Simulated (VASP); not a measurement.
Here is a VASP 6.6.1 calculation.

Contents of INCAR:

```
SYSTEM = TiBr2
ALGO = Fast ; EDIFF = 1E-6
ENCUT = 520 ; GGA = PE
ISIF = 2 ; ISMEAR = 0
ISPIN = 2 ; IVDW = 12
LASPH = .TRUE. ; LCHARG = .FALSE.
LMAXMIX = 4 ; LORBIT = 11
LREAL = .FALSE. ; LWAVE = .FALSE.
MAGMOM = 1 0 0 ; NBANDS = 24
NELM = 150 ; PREC = Accurate
SIGMA = 0.1
```

File KPOINTS:

```
k-points
0
G
  6 6 4
  0 0 0
```

Contents of POSCAR:

```
TiBr2
1.0
    3.6290000000      0.0000000000      0.0000000000
   -1.8145000000      3.1428061903      0.0000000000
    0.0000000000      0.0000000000      6.4920000000
Ti Br
1 2
Direct
    0.0000000000      0.0000000000      0.0000000000
    0.3333333333      0.6666666667      0.2500000000
    0.6666666667      0.3333333333      0.7500000000
```

Potentials or basis: VASP PAW PBE potentials, release 64 (Ti_sv, Br).

Command:

```console
$ cat potpaw_PBE.64/Ti_sv/POTCAR potpaw_PBE.64/Br/POTCAR > POTCAR
$ mpirun -np 1 vasp_std > vasp.out
```

(1) Predict the pressure.

(2) Predict the largest force.

Answers

(1) -2.9 GPa.

(2) 0.085 eV/Å.

Caveat: the cell's inner coordinates are idealised or old, which leaves forces on the atoms.

Cost: the PBE+D3(BJ) single point behind this (3 atoms in its input) took 3.5 min of wall time on one MPI rank of Intel Xeon Platinum 8488C (Sapphire Rapids). The host was shared with other jobs, which can slow a run.
